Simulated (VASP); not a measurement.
Wanted: the native input for a VASP 6.6.1 run.

| Item | Value |
| --- | --- |
| Task | relaxation of cell and atoms |
| Functional | PBE |
| Dispersion | D3(BJ) |
| Potentials or basis | VASP PAW PBE potentials, release 64 (Se, V_sv) |
| Cutoff | 600 eV |
| k mesh | 12 × 12 × 1 |
| Occupations | gaussian, width 0.03 eV |
| Spin | collinear spin, ferromagnetic start |
| Starting moments | [0.0, 0.0, 0.0, 0.0, 2.0, 2.0] μB |
| Further INCAR settings | ALGO = Normal; EDIFF = 1e-07; AMIX = 0.2; BMIX = 0.0001; IBRION = 2; EDIFFG = -0.005; NSW = 90; ISIF = 3 |

The structure of VSe2 lies in POSCAR:

```
VSe2                                    
1.0
    3.2949661742      0.0000000000      0.0000000000
   -1.6474830871      2.8535244118      0.0000000000
    0.0000000000      0.0000000000     27.2010000000
  Se              V             
     4     2
Direct
     0.6666666699999979    0.3333333300000021    0.3316624470423931
     0.3333333300000021    0.6666666699999979    0.4479114326457798
     0.6666666699999979    0.3333333300000021    0.5520885673542202
     0.3333333300000021    0.6666666699999979    0.6683375529576069
     1.0000000000000000    1.0000000000000000    0.3902183952409327
     1.0000000000000000    0.0000000000000000    0.6097816047590673
```

These files were run (other wordings do the same):

INCAR

```
SYSTEM = VSe2
ALGO = Normal
AMIX = 0.2
AMIX_MAG = 0.8
BMIX = 1E-4
BMIX_MAG = 1E-4
EDIFF = 1E-7
EDIFFG = -0.005
ENCUT = 600
GGA = PE
IBRION = 2
ISIF = 3
ISMEAR = 0
ISPIN = 2
IVDW = 12
KPAR = 4
LASPH = .TRUE.
LATTICE_CONSTRAINTS = .TRUE. .TRUE. .FALSE.
LCHARG = .FALSE.
LMAXMIX = 4
LORBIT = 11
LREAL = .FALSE.
LWAVE = .FALSE.
MAGMOM = 0 0 0 0 2 2
NELM = 150
NSW = 90
PREC = Accurate
SIGMA = 0.03
```

KPOINTS

```
k-points
0
G
  12 12 1
  0 0 0
```

Potentials or basis: VASP PAW PBE potentials, release 64 (Se, V_sv).

Command:

```sh
$ cat potpaw_PBE.64/Se/POTCAR potpaw_PBE.64/V_sv/POTCAR > POTCAR
$ mpirun -np 4 vasp_std > vasp.out
```

It gave:

| Item | Value |
| --- | --- |
| Relaxed volume | 42.61 Å³/atom |
| Relaxed cell | a = 3.294 Å, b = 3.294 Å, c = 27.201 Å, α = 90.00°, β = 90.00°, γ = 120.00° |
| Space group after relaxing (to 0.05 Å) | P-3m1 (No. 164) |
| Energy gained by relaxing | 0.0 meV/atom |
| Ionic steps | 2 |
| Largest force after relaxing | 0.003 eV/Å |
| Band gap on the k mesh | none (metal or under the smearing width) |
| Net moment | 0.97 μB per cell |
| Site moments | Se -0.03; V +0.50 μB |
| Valence electrons inside the program's atomic spheres | Se 3.85, 3.87; V 11.52 |
| Dispersion energy per atom | -0.395 eV |

Wall time 6.3 min on 4 MPI ranks on AMD EPYC 7R13 Processor (Zen 3), on a shared host, peak memory 0.75 GiB a rank.
